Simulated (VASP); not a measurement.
# Y3Sn (I4/mmm) in VASP: a series of runs

The runs below take Y3Sn through single point, with BLYP, LDA, r2SCAN.

All numbers are computed with VASP 6.6.1; they aren't measurements. Logs are shortened: lines on timing, memory, paths and dates and some standing lists are left out, and cuts for length are marked.

### 1 The cell of the first run

Symmetry: I4/mmm, No. 139, tetragonal system. Conventional cell: a = 4.682 Å, b = 4.682 Å, c = 10.528 Å, α = 90.00°, β = 90.00°, γ = 90.00°. Y (site symmetry -4m2) has 8 Y at 3.31 to 3.52 Å and 4 Sn at 3.52 Å within 4.4 Å. Y (site symmetry 4/mmm) has 4 Sn at 3.31 Å and 8 Y at 3.52 Å within 4.4 Å. Within 4.4 Å of Sn (site symmetry 4/mmm) lie 12 Y at 3.31 to 3.52 Å.

### 2 Single point, BLYP

INCAR reads:

```
SYSTEM = Y3Sn
  PREC = Accurate
  ENCUT = 520
  EDIFF = 1E-7
  ISMEAR = 1
  SIGMA = 0.1
  LREAL = .FALSE.
  LASPH = .TRUE.
  NELM = 60
  ALGO = Normal
  ISIF = 2
  LWAVE = .FALSE.
  LCHARG = .FALSE.
  GGA = B5
  ALDAX = 1.0
  AGGAX = 1.0
  AGGAC = 1.0
  ALDAC = 0.0
  NBANDS = 32
```

KPOINTS reads:

```
regular mesh
0
G
  8 8 8
  0 0 0
```

POSCAR reads:

```
Y3Sn
1.0
   -2.3410850000      2.3410850000      5.2641750000
    2.3410850000     -2.3410850000      5.2641750000
    2.3410850000      2.3410850000     -5.2641750000
Y Sn
3 1
Direct
    0.7500000000      0.2500000000      0.5000000000
    0.2500000000      0.7500000000      0.5000000000
    0.5000000000      0.5000000000      0.0000000000
    0.0000000000      0.0000000000      0.0000000000
```

Potentials or basis: VASP PAW PBE potentials, release 64 (Y_sv, Sn_d).

Started as:

```
> cat potpaw_PBE.64/Y_sv/POTCAR potpaw_PBE.64/Sn_d/POTCAR > POTCAR
> mpirun -np 1 vasp_std > vasp.out
```

OUTCAR:

```text
SYSTEM = Y3Sn
   PREC = Accurate
   ENCUT = 520
   EDIFF = 1E-7
   ISMEAR = 1
   LREAL = .FALSE.
   LASPH = .TRUE.
   NELM = 60
   ISIF = 2
   GGA = B5

 ion  position               nearest neighbor table
   1  0.750  0.250  0.500-   2 3.31   2 3.31   2 3.31   2 3.31   4 3.52   3 3.52   4 3.52   4 3.52
                             3 3.52   3 3.52   4 3.52   3 3.52
   2  0.250  0.750  0.500-   1 3.31   1 3.31   1 3.31   1 3.31   4 3.52   3 3.52   4 3.52   3 3.52
                             4 3.52   4 3.52   3 3.52   3 3.52
   3  0.500  0.500  0.000-   4 3.31   4 3.31   4 3.31   4 3.31   2 3.52   1 3.52   2 3.52   1 3.52
                             2 3.52   2 3.52   1 3.52   1 3.52
   4  0.000  0.000  0.000-   3 3.31   3 3.31   3 3.31   3 3.31   2 3.52   1 3.52   2 3.52   2 3.52
                             1 3.52   1 3.52   2 3.52   1 3.52

  LATTYP: Found a body centered tetragonal cell.
 ALAT       =     4.6821700000
 C/A-ratio  =     2.2486048136

  Lattice vectors:

 A1 = (  -2.3410850000,   2.3410850000,   5.2641750000)
 A2 = (   2.3410850000,  -2.3410850000,   5.2641750000)
 A3 = (   2.3410850000,   2.3410850000,  -5.2641750000)

Analysis of symmetry for initial positions (statically):
=====================================================================
 Subroutine PRICEL returns:
 Original cell was already a primitive cell.

 Routine SETGRP: Setting up the symmetry group for a
 body centered tetragonal supercell.

 Subroutine GETGRP returns: Found 16 space group operations
 (whereof 16 operations were pure point group operations)
 out of a pool of 16 trial point group operations.

The static configuration has the point symmetry D_4h.

Analysis of symmetry for dynamics (positions and initial velocities):
=====================================================================
 Subroutine PRICEL returns:
 Original cell was already a primitive cell.

 Routine SETGRP: Setting up the symmetry group for a
 body centered tetragonal supercell.

 Subroutine GETGRP returns: Found 16 space group operations
 (whereof 16 operations were pure point group operations)
 out of a pool of 16 trial point group operations.

The dynamic configuration has the point symmetry D_4h.

 Subroutine INISYM returns: Found 16 space group operations
 (whereof 16 operations are pure point group operations),
 and found     1 'primitive' translations

----------------------------------------------------------------------------------------

                                     Primitive cell

  volume of cell :     115.4050

[... 90 lines left out ...]
   ENCUT  =  520.0 eV  38.22 Ry    6.18 a.u.  11.56 11.56 11.56*2*pi/ulx,y,z
   NELM   =     60;   NELMIN=  2; NELMDL= -5     # of ELM steps
   EDIFF  = 0.1E-06   stopping-criterion for ELM
   LREAL  =      F    real-space projection
   EDIFFG = 0.1E-05   stopping-criterion for IOM
   NSW    =      0    number of steps for IOM
   IBRION =     -1    ionic relax: 0-MD 1-quasi-New 2-CG
   NFREE  =      0    steps in history (QN), initial steepest desc. (CG)
   ISIF   =      2    stress and relaxation
   ISYM   =      2    0-nonsym 1-usesym 2-fastsym
   POTIM  = 0.5000    time-step for ionic-motion
   TEBEG  =    0.0;   TEEND  =   0.0 temperature during run
   PSTRESS=    0.0 pullay stress
   NELECT =      47.0000    total number of electrons
   NUPDOWN=      -1.0000    fix difference up-down
   EMIN   =  10.00;   EMAX   =-10.00  energy-range for DOS
   EFERMI =   0.00;   METHOD = LEGACY
   ISMEAR =     1;   SIGMA  =   0.10  broadening in eV -4-tet -1-fermi 0-gaus
   EFERMI_NEDOS =   21; number of points for ismear=-14 and -15
   IALGO  =     38    algorithm
   IMIX   =      4    mixing-type and parameters
     AMIX     =   0.40;   BMIX     =  1.00
     AMIX_MAG =   1.60;   BMIX_MAG =  1.00
  volume/ion in A,a.u.               =      28.85       194.70
  Fermi-wavevector in a.u.,A,eV,Ry     =   1.213480  2.293144 20.035032  1.472533
  Thomas-Fermi vector in A             =   2.348931
   LORBIT       =      0    0 simple, 1 ext, 2 COOP (PROOUT), +10 PAW based schemes
   GGA     = B5    functional components
   LHFCALC =     F    Hartree Fock is set to
   AEXX    =    0.0000 exact exchange contribution
   IVDW    =     0    specifies the selected vdW correction
   LEPSILON=     F    determine dielectric tensor
   LRPA    =     F    only Hartree local field effects (RPA)
 non-spin polarized calculation
 Methfessel and Paxton  Order N= 1 SIGMA  =   0.10
  energy-cutoff  :      520.00
  volume of cell :      115.41
 maximum number of plane-waves:      3132
 NGX is ok and might be reduce to    48
   NGX = 23   NGY = 23   NGZ = 23

 number of electron      47.0000000 magnetization

 Free energy of the ion-electron system (eV)
  ---------------------------------------------------
  ext. energy  EPLUGINS =         0.00000000
  ---------------------------------------------------
  free energy    TOTEN  =       -20.92575781 eV

  energy without entropy =      -20.92711352  energy(sigma->0) =      -20.92620972

 E-fermi :   5.1752     XC(G=0):  -9.4135

 val. band max:        5.1741791995   @ k =  -0.1250  -0.2500   0.1250
 cond. band min:       5.1788499679   @ k =  -0.2500   0.2500   0.0000
 fundamental gap:      0.0046707685
 Fermi energy:         5.1752185904

 k-point     1 :       0.0000    0.0000    0.0000
  band No.  band energies     occupation
      1     -37.5904      2.00000
      2     -37.5130      2.00000
      3     -37.4431      2.00000
      4     -17.8929      2.00000
      5     -17.8518      2.00000
      6     -17.8518      2.00000
[... 829 lines left out ...]
     31       8.2422      0.00000
     32       8.3326      0.00000

 [... further k-points ...]
[... 5 lines left out ...]
  --------------------------------------------------------------------------------------
  -------------------------------------------------------------------------------------
  Total        1.1674505      1.1674505      1.5795728      0.0000000     -0.0000000      0.0000000
  in kB       16.2078119     16.2078119     21.9293395      0.0000000     -0.0000000      0.0000000
  external PRESSURE =      18.1149878 kB  Pullay stress =       0.0000000 kB

 VOLUME and BASIS-vectors are now :
 -----------------------------------------------------------------------------
  energy-cutoff  :      520.00
  volume of cell :      115.41
      direct lattice vectors                 reciprocal lattice vectors
    -2.341085000  2.341085000  5.264175000     0.000000000  0.213576184  0.094981645
     2.341085000 -2.341085000  5.264175000     0.213576184  0.000000000  0.094981645
     2.341085000  2.341085000 -5.264175000     0.213576184  0.213576184  0.000000000

 POSITION                                       TOTAL-FORCE (eV/Angst)
 -----------------------------------------------------------------------------------
     -0.00000      2.34109      2.63209        -0.000000      0.000000      0.000000
      2.34109     -0.00000      2.63209         0.000000     -0.000000     -0.000000
      0.00000      0.00000      5.26417        -0.000000      0.000000     -0.000000
      0.00000      0.00000      0.00000        -0.000000      0.000000     -0.000000
 -----------------------------------------------------------------------------------
    total drift:                                0.000000     -0.000000      0.000000

  FREE ENERGIE OF THE ION-ELECTRON SYSTEM (eV)
  ---------------------------------------------------
  free  energy   TOTEN  =       -20.9257578141 eV

  energy  without entropy=      -20.9271135239  energy(sigma->0) =      -20.92620972
```

It took 3.5 min on 1 thread of Intel Xeon 6975P-C (Granite Rapids), shared host; peak memory 0.46 GiB.

Results:

* Free energy: -20.9258 eV
* Pressure: 1.8 GPa
* Band gap on the k mesh: zero (an odd number of electrons rules out a gap without spin polarisation)

Levels at points of the mesh, in eV from the Fermi level:
```csv
k point,band 21,band 22,band 23,band 24,band 25,band 26,band 27,band 28
"(0.00, 0.00, 0.00)",-1.16,-1.16,-0.45,-0.02,0.24,1.10,1.10,1.10
"(0.50, 0.00, 0.00)",-1.51,-0.74,-0.54,0.31,1.04,1.34,1.40,1.61
"(0.50, 0.50, 0.00)",-1.58,-1.45,-1.24,0.16,0.56,0.85,1.15,2.03
"(0.50, 0.50, 0.50)",-0.81,-0.51,-0.51,-0.21,-0.06,-0.06,0.48,1.84
```

Caveat: the PAW data sets were made with another functional, which shifts forces and pressure a little; spin-orbit coupling is left out, which moves the levels of the heavy elements.

### 3 Single point, LDA

INCAR reads:

```
PREC     = Accurate       # precision mode
ENCUT    = 520            # plane-wave cutoff, eV
EDIFF    = 1E-6           # SCF threshold, eV
ISMEAR   = 1              # smearing method
SIGMA    = 0.1            # smearing width, eV
LREAL    = False          # projectors in reciprocal space
LASPH    = True           # aspherical terms in the spheres
NELM     = 80             # most SCF steps
ALGO     = Normal         # electronic algorithm
ISIF     = 2              # what is computed and relaxed
LWAVE    = False          # write WAVECAR
LCHARG   = False          # write CHGCAR
NBANDS   = 32             # bands
```

KPOINTS reads:

```
Automatic mesh
0
Gamma
  8 8 8
```

POSCAR is that of step 2.

Potentials or basis: VASP PAW LDA potentials, release 64 (Y_sv, Sn_d).

Started as:

```
> cat potpaw_LDA.64/Y_sv/POTCAR potpaw_LDA.64/Sn_d/POTCAR > POTCAR
> mpirun -np 1 vasp_std > vasp.out
```

It took 2.7 min on 1 thread of Intel Xeon 6975P-C (Granite Rapids), shared host; peak memory 0.39 GiB.

The run converged. Its results:

```
Free energy            : -27.0565 eV
Pressure               : -4.6 GPa
Band gap on the k mesh : zero (an odd number of electrons rules out a gap without spin polarisation)
```

Stress tensor (GPa, compression positive):
```
-4.69  0.00  0.00
 0.00 -4.69  0.00
 0.00  0.00 -4.44
```

Levels at points of the mesh, in eV from the Fermi level:
```csv
k point,band 21,band 22,band 23,band 24,band 25,band 26,band 27,band 28
"(0.00, 0.00, 0.00)",-1.14,-1.14,-0.44,-0.02,0.15,1.02,1.10,1.10
"(0.50, 0.00, 0.00)",-1.47,-0.71,-0.59,0.32,0.98,1.35,1.41,1.64
"(0.50, 0.50, 0.00)",-1.61,-1.53,-1.27,0.15,0.54,0.84,1.16,2.03
"(0.50, 0.50, 0.50)",-0.92,-0.50,-0.50,-0.19,-0.03,-0.03,0.50,1.91
```

Caveat: the cell stands under tension; spin-orbit coupling is left out, which moves the levels of the heavy elements.

### 4 Single point, r2SCAN

POSCAR is that of step 3.

INCAR.step1 reads:

```
SYSTEM = Y3Sn
ALGO = Normal
EDIFF = 1E-4
ENCUT = 520
GGA = PE
ISMEAR = 1
LASPH = .True.
LCHARG = .False.
LREAL = .False.
LWAVE = .True.
NBANDS = 32
NELM = 100
PREC = Accurate
SIGMA = 0.1
```

INCAR.step2 reads:

```
SYSTEM = Y3Sn
ALGO = Normal
EDIFF = 1E-7
ENCUT = 520
ISIF = 2
ISMEAR = 1
ISTART = 1
LASPH = .True.
LCHARG = .False.
LMIXTAU = .True.
LREAL = .False.
LWAVE = .False.
METAGGA = R2SCAN
NBANDS = 32
NELM = 100
PREC = Accurate
SIGMA = 0.1
```

KPOINTS reads:

```
k-points
0
Gamma
  8 8 8
  0 0 0
```

Potentials or basis: VASP PAW PBE potentials, release 64 (Y_sv, Sn_d).

Started as:

```
> cat potpaw_PBE.64/Y_sv/POTCAR potpaw_PBE.64/Sn_d/POTCAR > POTCAR
> cp INCAR.step1 INCAR
> mpirun -np 1 vasp_std > vasp.out
> cp INCAR.step2 INCAR
> mpirun -np 1 vasp_std > vasp.out
```

Run time: 12 min. Hardware: 1 thread of Intel Xeon 6975P-C (Granite Rapids), shared host; peak memory 0.5 GiB.

Results (log left out):

| Quantity | Value |
| --- | --- |
| Free energy | -87.3741 eV |
| Pressure | -0.3 GPa |
| Band gap on the k mesh | zero (an odd number of electrons rules out a gap without spin polarisation) |

Stress tensor (GPa, compression positive):
```
-0.64  0.00  0.00
 0.00 -0.64  0.00
 0.00  0.00  0.45
```

Levels at points of the mesh, in eV from the Fermi level:
| k point | band 21 | band 22 | band 23 | band 24 | band 25 | band 26 | band 27 | band 28 |
| --- | --- | --- | --- | --- | --- | --- | --- | --- |
| (0.00, 0.00, 0.00) | -1.39 | -1.39 | -0.40 | -0.32 | 0.15 | 1.15 | 1.15 | 1.29 |
| (0.50, 0.00, 0.00) | -1.70 | -0.87 | -0.81 | 0.34 | 1.02 | 1.37 | 1.55 | 1.69 |
| (0.50, 0.50, 0.00) | -2.02 | -1.53 | -1.45 | 0.24 | 0.26 | 0.86 | 1.37 | 2.12 |
| (0.50, 0.50, 0.50) | -0.90 | -0.54 | -0.54 | -0.30 | -0.30 | -0.12 | 0.54 | 2.01 |

Caveat: the PAW data sets were made with another functional, which shifts forces and pressure a little; spin-orbit coupling is left out, which moves the levels of the heavy elements.

### 5 The runs side by side

```csv
level,potentials or basis,gap on the mesh (eV),pressure (GPa)
BLYP,"VASP PAW PBE potentials, release 64 (Y_sv, Sn_d)",none,1.8
LDA,"VASP PAW LDA potentials, release 64 (Y_sv, Sn_d)",none,-4.6
r2SCAN,"VASP PAW PBE potentials, release 64 (Y_sv, Sn_d)",none,-0.3
```

Alike in all rows: task single point; no spin polarisation; cell as given; k mesh 8 × 8 × 8; cutoff (eV) 520; smearing methfessel-paxton 0.1 eV.

Caveats: spin-orbit coupling is left out, which moves the levels of the heavy elements; the PAW data sets were made with another functional, which shifts forces and pressure a little (at least some runs); the cell stands under tension (at least some runs).

Absolute energies hang on the potentials; compare differences alone.

The gap in the log of VASP goes by the Fermi energy; the results here count the filled bands.